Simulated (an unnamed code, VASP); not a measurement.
# Si2Ni in two plane-wave programs

One calculation is typed for both programs; each brings its own data sets. How far apart do they land? The structure shown is the end of the unnamed-code relaxation below.

Main program and level: unnamed code; plane waves, with VASP 6.6.1 beside it; PBEsol.

## (1) The starting structure

The structure is tetragonal, space group I4/mmm (No. 139). Conventional cell: a = 3.843 Å, b = 3.843 Å, c = 5.282 Å, α = 90.00°, β = 90.00°, γ = 90.00°. Nearest to Si lie 4 Ni at 2.33 Å. Ni has 8 Si at 2.33 Å nearest. Farther neighbours are not listed.

Structure file:

```cif
data_structure
_symmetry_space_group_name_H-M 'I4/mmm'
_symmetry_Int_Tables_number 139
_cell_length_a 3.8434
_cell_length_b 3.8434
_cell_length_c 5.2818
_cell_angle_alpha 90.000
_cell_angle_beta 90.000
_cell_angle_gamma 90.000
_cell_volume 78.02
loop_
_atom_site_label
_atom_site_type_symbol
_atom_site_symmetry_multiplicity
_atom_site_Wyckoff_symbol
_atom_site_fract_x
_atom_site_fract_y
_atom_site_fract_z
_atom_site_occupancy
Si1 Si 4 d 0.00000 0.50000 0.25000 1
Ni1 Ni 2 a 0.00000 0.00000 0.00000 1
```

## (2) the unnamed code: relaxation, PBEsol

The unnamed code runs on its PAW soft_1 files.

This run makes the geometry at which the two programs are then compared.

input.yaml reads:

```yaml
crystal:
  lattice:
    - [0.0, 2.7062760505, 2.6408978282]
    - [2.7062760505, 0.0, 2.6408978282]
    - [2.7062760505, 2.7062760505, 0.0]
  atoms:
    - { symbol: Si, position: [0.25, 0.25, 0.25] }
    - { symbol: Si, position: [0.75, 0.75, 0.75] }
    - { symbol: Ni, position: [0.0, 0.0, 0.0] }
  conventional_axes: [[-1, 1, 1], [1, -1, 1], [1, 1, -1]]
kpoints:
  mp_grid: { grid: [16, 16, 16] }
hamiltonian:
  xc: pbesol
  pseudopotentials: { kind: paw, paw: { folder: soft_1 }, xc_functional: pbe }
scf:
  occupations: { method: methfessel_paxton, width: 0.2 }
output:
  forces: true
  stress: true
  eigenvalues: true
relax:
  adjacent_minimum: "off"
  f_tol: 0.001
  max_steps: 60
  cell: { stress_tol: 0.01, fix: [c, angles] }
```

Command:

```console
> dft run input.yaml --threads 4 --pin off --max-ram 10240MiB --backend cpu --events-out ev --progress --plain --runs-dir out
```

Numbers of over 12 decimals in the logs are rounded to 6 here.

What it wrote:

```text
Engine: dft, aarch64-unknown-linux-gnu
Pseudopotentials: kind: paw
Pseudopotential: Si, paw, valence charge 4, recommended cutoff 420 eV (normal), soft_1/Si.paw
Pseudopotential: Ni, paw, valence charge 18, recommended cutoff 420 eV (normal), soft_1/Ni.paw
Functional definition: PBEsol
  exchange = pbesol_x
  correlation = pbesol_c
Crystal: 3 atoms, lattice volume = 38.684 Å³
Basis set: ecut = 420 eV, 741 PW (Γ), exchange–correlation on 54×54×54 points (8 copies of the dense FFT grid, shifted against one another)
Bands: 17, of which v1, the nominal top of the filled ones, is band 13 counted from 1 (12 counted from 0)
Symmetry: 16 space group operations
Space group: I4/mmm (ITA 139), of the structure as read, at distance tolerance 3.4e-5 Å
k-points: 349 of 4096
Non-local potential: Si, projectors of the file, l = 0: 2, l = 1: 2, l = 2: 1
Non-local potential: Ni, projectors of the file, l = 0: 3, l = 1: 2, l = 2: 3, l = 3: 1
PAW form: soft (Blöchl's): semilocal exchange-correlation on the pseudo side does not see the compensation charge
PAW frozen core: Si, regenerated for the run's functional, and the local potential with it (the file was generated under x = pbe(κ = 0.804, μ = 0.219515), c = pbe(β = 0.066725))
PAW frozen core: Ni, regenerated for the run's functional, and the local potential with it (the file was generated under x = pbe(κ = 0.804, μ = 0.219515), c = pbe(β = 0.066725))
PAW one-centre angular grid: Si, 110 points (default); XC on 64 Gauss nodes
PAW one-centre angular grid: Ni, 590 points (default); XC on 64 Gauss nodes
Initial density: superposition of atomic densities (chi_scale 0.1, normalization cell, long waves kept (reshape's long-wave potential 0.00 eV rms))
Initial wavefunctions: pseudopotential atomic-orbital guess
Functional: x = pbesol(κ = 0.804, μ = 0.123457), c = pbesol(β = 0.046)
SCF iter   1: F=—  HF=-7050.170535 eV  |F-HF|=—  |Δ(HF+E_count)|=         —  Δρ=8.30e-2  dr2=3.60e0  ethr=3.10e-3  ⟨swp⟩=5.2  Hψ=30058  notcnv=0
preconditioner: auto → Kerker (q_TF=auto, 2.553 Å⁻¹)  [metal: Δε(μ)=0.007 eV  Ē_g=8.974 eV  σ=0.200 eV  W_gap=0.03  n_scr=14 (ndim 8)  ℏωp=25.3 eV  f_vac=0.000  D(μ)=0.79/eV (n_scr^D=0)]
SCF iter   2: F=—  HF=-7049.669201 eV  |F-HF|=—  |Δ(HF+E_count)|=   5.01e-1  S|Δr|=    0.00e0  Δρ=3.95e-2  dr2=1.07e0  ethr=3.10e-3  ⟨swp⟩=2.0  Hψ=10060  notcnv=0  defer=8
SCF iter   3: F=—  HF=-7049.355548 eV  |F-HF|=—  |Δ(HF+E_count)|=   3.14e-1  S|Δr|=    0.00e0  Δρ=2.35e-2  dr2=2.22e-1  ethr=3.10e-3  ⟨swp⟩=2.7  Hψ=11273  notcnv=0  defer=8
SCF iter   4: F=—  HF=-7049.321370 eV  |F-HF|=—  |Δ(HF+E_count)|=   3.42e-2  S|Δr|=    0.00e0  Δρ=9.41e-3  dr2=2.57e-2  ethr=8.55e-4  ⟨swp⟩=2.0  Hψ=9853  notcnv=0  defer=7
SCF iter   5: F=—  HF=-7049.321062 eV  |F-HF|=—  |Δ(HF+E_count)|=   3.07e-4  S|Δr|=    0.00e0  Δρ=4.32e-3  dr2=6.64e-3  ethr=9.89e-5  ⟨swp⟩=2.1  Hψ=8603  notcnv=0  defer=5
SCF iter   6: F=—  HF=-7049.320752 eV  |F-HF|=—  |Δ(HF+E_count)|=   3.10e-4  S|Δr|=    0.00e0  Δρ=2.12e-3  dr2=1.67e-3  ethr=2.56e-5  ⟨swp⟩=1.0  Hψ=5937  notcnv=0  defer=5
SCF iter   7: F=—  HF=-7049.320618 eV  |F-HF|=—  |Δ(HF+E_count)|=   1.34e-4  S|Δr|=    0.00e0  Δρ=2.63e-4  dr2=3.17e-5  ethr=6.42e-6  ⟨swp⟩=1.0  Hψ=6007  notcnv=0  defer=5
SCF iter   8: F=—  HF=-7049.320630 eV  |F-HF|=—  |Δ(HF+E_count)|=   1.16e-5  S|Δr|=    0.00e0  Δρ=2.49e-5  dr2=3.01e-7  ethr=1.22e-7  ⟨swp⟩=2.3  Hψ=8476  notcnv=0  defer=5
SCF iter   9: F=-7049.320630 eV  HF=-7049.320630 eV  |F-HF|=3.85e-9  |Δ(HF+E_count)|=   6.29e-8  S|Δr|=    0.00e0  Δρ=5.03e-6  dr2=7.95e-9  ethr=3.85e-10  ⟨swp⟩=5.8  Hψ=28948  notcnv=0
SCF 1 converged in 9 iterations: F = -7049.320630 eV  dr2 = 7.95e-9
  greatest PAW one-centre occupation: 1.000 electrons in one spin orbital (limit 2), on the Ni atom at site 2 (counted from 0), in its partial waves of l = 1
relax step   1: F+E_penalty+E_count = -7049.32063009 eV  Δ(F+E_penalty+E_count) = +0.000e0 eV  max|allowed force component| = 4.207e-30 eV/Å  Δτ_max = 0.0000 Å  P = +1.925 GPa  Ω = 38.684 Å³  fix = [c, alpha, beta, gamma]  reactions: c +2.807 GPa  (9 SCF iters, dr2 threshold 1.00e-7 eV, accepted)
[...]
relax step   2: F+E_penalty+E_count = -7049.32173455 eV  Δ(F+E_penalty+E_count) = -1.104e-3 eV  max|allowed force component| = 1.388e-17 eV/Å  Δτ_max = 0.0000 Å  P = +1.215 GPa  Ω = 38.848 Å³  energy of the carried Pulay correction = -3.608e-5 eV  fix = [c, alpha, beta, gamma]  reactions: c +2.176 GPa  (5 SCF iters, dr2 threshold 3.00e-7 eV, accepted)
[...]
relax step   3: F+E_penalty+E_count = -7049.32207530 eV  Δ(F+E_penalty+E_count) = -3.408e-4 eV  max|allowed force component| = 1.156e-17 eV/Å  Δτ_max = 0.0000 Å  P = +0.529 GPa  Ω = 39.011 Å³  energy of the carried Pulay correction = -7.156e-5 eV  fix = [c, alpha, beta, gamma]  reactions: c +1.569 GPa  (5 SCF iters, dr2 threshold 3.00e-7 eV, accepted)
[...]
relax step   4: F+E_penalty+E_count = -7049.32214396 eV  Δ(F+E_penalty+E_count) = -6.865e-5 eV  max|allowed force component| = 4.626e-18 eV/Å  Δτ_max = 0.0000 Å  P = +0.528 GPa  Ω = 39.011 Å³  fix = [c, alpha, beta, gamma]  reactions: c +1.567 GPa  stress off target by 8.87e-3 GPa on what of the cell is left free  SCF on the basis re-selected at this cell (its energy is not comparable with the rows above)  (8 SCF iters)
basis re-selected at this cell: Δ(F+E_penalty+E_count) = -6.865e-5 eV, ΔP = -0.001 GPa vs the last step (what re-selecting the basis moved, of the pressure what is left beyond the Pulay correction that the steps carried, after the strain that the cell walked since its last selection, with what the two solves' SCF thresholds leave and, on support functions, any second-order correction that the steps lacked; it is no m [...]
SCF converged after 8 iterations
Stability not checked: this state was not tested for a lower state beside it, because cold or Methfessel-Paxton smearing, or corrected tetrahedra, fill the levels in a way that the test cannot read (fill_not_monotonic; see scf.lower_state_search)
Free energy (F): -7049.322144 eV
Harris-Foulkes:  -7049.322144 eV  (|F-HF|=1.82e-12)
Internal energy: -7049.322155 eV  (E = F + TS)
E sigma→0 (E₀):  -7049.322147 eV
Entropy (-TS):   0.000011 eV (0.004 meV/atom)
Fermi energy:    13.331430 eV
--- Per-component energies (eV) ---
  E_band       = -343.336187
  E_kinetic    = 430.305496
  E_local      = -4189.907256  (includes V_loc(G=0)·N_el)
  E_nonlocal   = -75.404447
  E_hartree    = 2166.782353
  E_xc         = -228.656568
  E_vxc        = -247.242563  (∫ρ·V_xc dr)
  E_paw        = -2614.207723  (= ΣΔE_a)
  E_vpaw       = -594.653130  (= ΣTr[D̂ρ^β])
  E_aug_tail   = 0.000941  (compensation charges beyond the density's cutoff)
  E_ewald      = -2538.495360
  E_core_change = 0.260411  (= ΣΔE_core)
  E_smearing   = 0.000011  (= −TS)
  E_closure    = 0.000000  (closes the sum)
  Σ components = -7049.322144   (vs F -7049.322144, Δ=0.00e0)
--- Forces (eV/Å), atoms counted from 1 ---
  atom   1  Si    -0.00000000     0.00000000     0.00000000
  atom   2  Si    -0.00000000     0.00000000     0.00000000
  atom   3  Ni    -0.00000000     0.00000000     0.00000000
  max |Σ_I F_I| component: 1.39e-17 eV/Å
--- Stress (GPa, compression-positive) ---
        0.008868       0.000000       0.000000
        0.000000       0.008868       0.000000
        0.000000       0.000000       1.567405
  P = ⅓ Tr σ = 0.5284 GPa (5.284 kbar)
--- Band table (eV; the first three rows and the last of 349) ---
  k-point 0: bands = [... 9 lower, 9.7809, 13.1419, 14.8247, 15.1918, 15.1918, 15.4252, 15.4252, 15.7318]
  k-point 1: bands = [... 9 lower, 9.7690, 13.0615, 14.2276, 14.6842, 14.7153, 15.9034, 15.9117, 16.5058]
  k-point 2: bands = [... 9 lower, 9.7385, 12.4600, 13.9594, 14.1654, 14.1880, 16.2493, 16.3099, 17.2841]
  k-point 348: bands = [... 9 lower, 9.6539, 9.6539, 9.8586, 10.1500, 12.8134, 14.5372, 21.1109, 21.6318]
--- Relaxed structure (3 steps of the walk, 3 accepted, 1 SCFs on fresh bases) ---
  F+E_penalty+E_count = -7049.32214396 eV   max|allowed force component| = 4.626e-18 eV/Å   (the final SCF, on the basis selected at the relaxed cell)
  cell:  # Å, volume = 39.0113 Å³
    - [0.0, 2.717718, 2.6408978282]
    - [2.717718, 0.0, 2.6408978282]
    - [2.717718, 2.717718, 0.0]
  atoms:
    - { symbol: Si, position: [0.25, 0.25, 0.25] }
    - { symbol: Si, position: [0.750000, 0.750000, 0.750000] }
    - { symbol: Ni, position: [0, 0, 0] }
```

Run time: 11 s. Hardware: 4 threads of Arm Neoverse V2, shared host; peak memory 0.55 GiB.

Reading the cycles: dr2 is the Hartree energy of the density residual (eV), the measure of convergence; HF is the Harris–Foulkes estimate of the energy, which meets the free energy F at convergence.

## (3) VASP: single point, PBEsol, pair 1

The same cell, functional, mesh and smearing now go to VASP, with its own data sets.

Lines of VASP's logs that name or quote its potential files are left out.

INCAR reads:

```
SYSTEM = Si2Ni
PREC = Accurate
ENCUT = 600
EDIFF = 1E-06
NELM = 120
ISMEAR = 1
SIGMA = 0.2
LREAL = .FALSE.
ALGO = Normal
GGA = PS
NBANDS = 15
LASPH = .TRUE.
LORBIT = 11
LWAVE = .FALSE.
LCHARG = .FALSE.
ISIF = 2
GGA_COMPAT = .FALSE.
KPAR = 2
```

POSCAR reads:

```
Si2Ni
1.0
    0.0000000000      2.7177177519      2.6408978282
    2.7177177519      0.0000000000      2.6408978282
    2.7177177519      2.7177177519      0.0000000000
Si Ni
2 1
Direct
    0.2500000000      0.2500000000      0.2500000000
    0.7500000000      0.7500000000      0.7500000000
    0.0000000000      0.0000000000      0.0000000000
```

KPOINTS reads:

```
Automatic mesh
0
Gamma
16 16 16
0 0 0
```

Potentials, in the order of the species: Si and Ni (PBE family, release 64).

Command:

```console
> mpirun -np 2 vasp_std
```

What it wrote:

```text
[banner, memory and clock lines left out]
running    2 mpi-ranks, on    1 nodes
 distrk:  each k-point on    1 cores,    2 groups
 distr:  one band on    1 cores,    1 groups

 POSCAR found type information on POSCAR SiNi
 POSCAR found :  2 types and       3 ions
|                                                                             |
|               ----> ADVICE to this user running VASP <----                  |
|                                                                             |
|     You enforced a specific xc type in the INCAR file but a different       |
|     [... a line on the potential file left out ...]
|     I HOPE YOU KNOW WHAT YOU ARE DOING!                                     |
|                                                                             |

 LDA part: xc-table for (Slater+PW92), standard interpolation
 POSCAR, INCAR and KPOINTS ok, starting setup
 FFT: planning ... GRIDC
 FFT: planning ... GRID_SOFT
 FFT: planning ... GRID
 WAVECAR not read
 entering main loop
       N       E                     dE             d eps       ncg     rms          rms(c)
DAV:   1     0.708318565920E+02    0.70832E+02   -0.86118E+03 10494   0.137E+03
DAV:   2    -0.172341528832E+02   -0.88066E+02   -0.81190E+02 11184   0.242E+02
DAV:   3    -0.211972892228E+02   -0.39631E+01   -0.38759E+01 13790   0.554E+01
DAV:   4    -0.212651017191E+02   -0.67812E-01   -0.67741E-01 12264   0.675E+00
DAV:   5    -0.212668598093E+02   -0.17581E-02   -0.17578E-02 13993   0.116E+00    0.173E+01
DAV:   6    -0.262048210241E+02   -0.49380E+01   -0.47939E+01 11316   0.167E+02    0.257E+01
DAV:   7    -0.191270455013E+02    0.70778E+01   -0.14355E+01 13160   0.103E+02    0.403E+00
DAV:   8    -0.190298839880E+02    0.97162E-01   -0.20094E+00 15211   0.228E+01    0.271E+00
DAV:   9    -0.189800538294E+02    0.49830E-01   -0.28436E-01 12898   0.997E+00    0.686E-01
DAV:  10    -0.189773903668E+02    0.26635E-02   -0.10521E-02 14782   0.211E+00    0.303E-01
DAV:  11    -0.189772131455E+02    0.17722E-03   -0.10718E-03 16343   0.351E-01    0.582E-02
DAV:  12    -0.189772320460E+02   -0.18901E-04   -0.41479E-05 12909   0.763E-02    0.253E-02
DAV:  13    -0.189772265547E+02    0.54914E-05   -0.16840E-05 13990   0.105E-01    0.567E-03
DAV:  14    -0.189772265124E+02    0.42295E-07   -0.13738E-06  8072   0.999E-03
   1 F= -.18977227E+02 E0= -.18977176E+02  d E =-.150080E-03
```

OUTCAR, selected parts (step 3):

```text
ion  position               nearest neighbor table
   1  0.250  0.250  0.250-   3 2.33   3 2.33   3 2.33   3 2.33   2 2.64   2 2.64   2 2.72   2 2.72
                             2 2.72   2 2.72
   2  0.750  0.750  0.750-   3 2.33   3 2.33   3 2.33   3 2.33   1 2.64   1 2.64   1 2.72   1 2.72
                             1 2.72   1 2.72
   3  0.000  0.000  0.000-   2 2.33   1 2.33   2 2.33   1 2.33   2 2.33   2 2.33   1 2.33   1 2.33

  LATTYP: Found a body centered tetragonal cell.
 ALAT       =     3.8434333034
 C/A-ratio  =     1.3742389263

 Subroutine GETGRP returns: Found 16 space group operations
 (whereof 16 operations were pure point group operations)

The static configuration has the point symmetry D_4h.

 Found    349 irreducible k-points:

   k-points           NKPTS =    349   k-points in BZ     NKDIM =    349   number of bands    NBANDS=     15

   dimension x,y,z NGX =    30 NGY =   30 NGZ =   32
   dimension x,y,z NGXF=    60 NGYF=   60 NGZF=   64

   ENCUT  =  600.0 eV  44.10 Ry    6.64 a.u.   7.57  7.57  7.68*2*pi/ulx,y,z

   NELECT =      18.0000    total number of electrons

 k-points in reciprocal lattice and weights: Automatic mesh
   0.00000000  0.00000000  0.00000000       0.000
   0.06250000  0.00000000  0.00000000       0.002
   0.12500000  0.00000000  0.00000000       0.002
   0.18750000  0.00000000  0.00000000       0.002
   0.25000000  0.00000000  0.00000000       0.002
   0.31250000  0.00000000  0.00000000       0.002
   0.37500000  0.00000000  0.00000000       0.002
   0.43750000  0.00000000  0.00000000       0.002
   0.50000000  0.00000000  0.00000000       0.001
[...]
-0.31250000  0.18750000  0.50000000       0.001
  -0.25000000  0.25000000  0.50000000       0.000

 average (electrostatic) potential at core
       1 -79.4679       2 -79.4679       3 -82.0006

 E-fermi :  10.5432

 k-point     1 :       0.0000    0.0000    0.0000
  band No.  band energies     occupation
    ...
      3       5.2815      2.00000
      4       5.2815      2.00000
      5       6.9128      2.00000
      6       6.9945      2.00000
      7      10.3801      1.98781
      8      12.0294     -0.00000
      9      12.3962     -0.00000
     10      12.3962     -0.00000
     11      12.6736     -0.00000
     12      12.6736     -0.00000
    ...

 k-point     2 :       0.0625    0.0000    0.0000
  band No.  band energies     occupation
    ...
      3       5.2564      2.00000
      4       5.2989      2.00000
      5       6.9015      2.00000
      6       6.9828      2.00000
      7      10.2921      2.07064
      8      11.4560     -0.00000
      9      11.9001     -0.00000
     10      11.9371     -0.00000
     11      13.1356     -0.00000
     12      13.1505     -0.00000
    ...

 k-point     3 :       0.1250    0.0000    0.0000
  band No.  band energies     occupation
    ...
      3       5.3007      2.00000
      4       5.3483      2.00000
      5       6.8736      2.00000
      6       6.9528      2.00000
      7       9.6785      2.00000
      8      11.1999     -0.00004
      9      11.3906     -0.00000
     10      11.4095     -0.00000
     11      13.4781     -0.00000
     12      13.5440     -0.00000
    ...

  Total        0.0149226      0.0149226      0.3880311      0.0000000     -0.0000000     -0.0000000
  in kB        0.6128643      0.6128643     15.9362770      0.0000000     -0.0000000     -0.0000000
  external PRESSURE =       5.7206685 kB  Pullay stress =       0.0000000 kB

  energy-cutoff  :      600.00
  volume of cell :       39.01
      direct lattice vectors                 reciprocal lattice vectors
     0.000000000  2.717717752  2.640897828    -0.183977898  0.183977898  0.189329551
     2.717717752  0.000000000  2.640897828     0.183977898 -0.183977898  0.189329551
     2.717717752  2.717717752  0.000000000     0.183977898  0.183977898 -0.189329551

 POSITION                                       TOTAL-FORCE (eV/Angst)
 -----------------------------------------------------------------------------------
      1.35886      1.35886      1.32045         0.000000     -0.000000     -0.000000
      4.07658      4.07658      3.96135         0.000000     -0.000000      0.000000
      0.00000      0.00000      0.00000        -0.000000      0.000000     -0.000000
 -----------------------------------------------------------------------------------
    total drift:                                0.000000     -0.000000     -0.000000

  FREE ENERGIE OF THE ION-ELECTRON SYSTEM (eV)
  ---------------------------------------------------
  free  energy   TOTEN  =       -18.9772265124 eV

  energy  without entropy=      -18.9770764322  energy(sigma->0) =      -18.97717649

 total charge
# of ion       s       p       d       tot
------------------------------------------
    1        0.738   0.852   0.000   1.590
    2        0.738   0.852   0.000   1.590
    3        0.571   0.824   8.463   9.858
--------------------------------------------------
tot          2.047   2.528   8.463  13.038

[... 3 further parts left out ...]
```

This run has no spin polarisation, so a moment on Ni, if there is one, isn't seen.

## (4) Differences

Known differences besides the potentials themselves: the data sets hold 26 valence electrons in the unnamed code (on its PAW soft_1 files) and 18 in VASP; the cutoff is 420 eV in the unnamed code and 600 eV in VASP; the unnamed code makes its cores anew for this functional, VASP keeps those of its PBE data sets; the unnamed code's pressure holds a Pulay correction, VASP's none. Total energies have different zeros and are not compared.

Compared:

| quantity | unnamed code | VASP | difference |
| --- | --- | --- | --- |
| pressure (GPa) | 0.53 | 0.57 | -0.04 |

## (5) the unnamed code: relaxation, PBEsol

This run makes the geometry at which the two programs are then compared. The cell compared in this pair holds 39.08 Å³, against 39.01 Å³ for the pair before.

The structure compared here is the end of the unnamed-code relaxation.

input.yaml: that of step 2 with these lines changed.

```diff
@@ -2,5 +2,5 @@
   lattice:
-    - [0.0, 2.7062760505, 2.6408978282]
-    - [2.7062760505, 0.0, 2.6408978282]
-    - [2.7062760505, 2.7062760505, 0.0]
+    - [0.0, 2.6947937023, 2.6678457652]
+    - [2.6947937023, 0.0, 2.6678457652]
+    - [2.6947937023, 2.6947937023, 0.0]
   atoms:
```

Command:

```console
> dft run input.yaml --threads 4 --pin off --max-ram 10240MiB --backend cpu --events-out ev --progress --plain --runs-dir out
```

What it wrote:

```text
[...]
Crystal: 3 atoms, lattice volume = 38.747 Å³
Basis set: ecut = 420 eV, 741 PW (Γ), exchange–correlation on 54×54×54 points (8 copies of the dense FFT grid, shifted against one another)
Bands: 17, of which v1, the nominal top of the filled ones, is band 13 counted from 1 (12 counted from 0)
Symmetry: 16 space group operations
[...]
k-points: 349 of 4096
[...]
k-point 348: bands = [... 9 lower, 9.6251, 9.6251, 9.8084, 10.1307, 12.8456, 14.5673, 21.0578, 21.6286]
--- Relaxed structure (4 steps of the walk, 4 accepted, 1 SCFs on fresh bases) ---
[...]
cell:  # Å, volume = 39.0782 Å³
    - [0, 2.706276, 2.6678457652]
    - [2.706276, 0, 2.6678457652]
    - [2.706276, 2.706276, 0]
  atoms:
    - { symbol: Si, position: [0.25, 0.25, 0.250000] }
    - { symbol: Si, position: [0.750000, 0.750000, 0.750000] }
    - { symbol: Ni, position: [0, 0, 0] }
[key lines of the parts left out:]
SCF converged after 6 iterations
Free energy (F): -7049.324992 eV
Fermi energy:    13.302654 eV
P = ⅓ Tr σ = 0.2514 GPa (2.514 kbar)
```

It took 14 s on 4 threads of Arm Neoverse V2, shared host; peak memory 0.55 GiB.

[end of part 1 of 2]

[Lines on the potential files, build, host, timing and source positions are cut from VASP's logs without a mark.]

[Logs are printed without paths, hosts, clocks, repeated set-up lines and the standing remarks that a program may print on its own settings, such as how far it seeks lower states.]

[Hosts, paths, dates, database ids (printed as entryN), source tags and the programs' standing remarks are cut or masked in the printed files.]

[VASP runs that did not converge can be left out without a line of their own.]
